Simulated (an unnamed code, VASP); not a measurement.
**NaMgF3 (Neighborite) in VASP and in the unnamed code**

```
CELL_PARAMETERS angstrom
3.87600 0.00000 0.00000
0.00000 3.87600 0.00000
0.00000 0.00000 3.87600
ATOMIC_POSITIONS crystal
Na 0.00000 0.00000 0.00000
Mg 0.50000 0.50000 0.50000
F 0.50000 0.50000 0.00000
F 0.00000 0.50000 0.50000
F 0.50000 0.00000 0.50000
```

Alike in both runs: functional r2SCAN; k mesh 3 × 3 × 3; no spin polarisation.

The unnamed code relaxed the structure, and its values are those at the end. VASP's run is a single point on that final structure, the one shown.

|  | VASP | unnamed code |
| --- | --- | --- |
| version | VASP 6.6.1 | unnamed code |
| potentials or method | VASP PAW PBE potentials, release 64 (Na_pv, Mg, F) | plane waves, PAW |
| plane-wave cutoff (eV) | 520 | 500 |
| occupations | gaussian, width 0.01 eV | fixed |
| valence electrons in the cell | 30 | 40 |

```csv
,VASP,unnamed code,unnamed code less VASP
gap on the k mesh at the Fermi level (eV),7.31,7.29,-0.012
```

The two sets of potentials don't hold the same shells in valence.

Caveats: the k mesh is coarse (spacing up to 0.54 Å⁻¹), so the values aren't converged; an odd mesh through Γ misses points on the zone boundary, where band edges often lie; the cell was measured hot, at 1273 K. r2SCAN opens gaps a little over a GGA but as a rule still falls short of measured ones.

How long it took:

- unnamed code: 2.3 s of wall time on 1 thread of an Intel Xeon 6975P-C (Granite Rapids), started by `dft run input.yaml --threads 1 --pin off --max-ram 3072MiB --backend cpu --events-out ev --progress --plain --runs-dir out`.

Each run was timed once on a host shared with other jobs, which can slow it. The unnamed code's time covers its whole relaxation. The unnamed code was a development build.
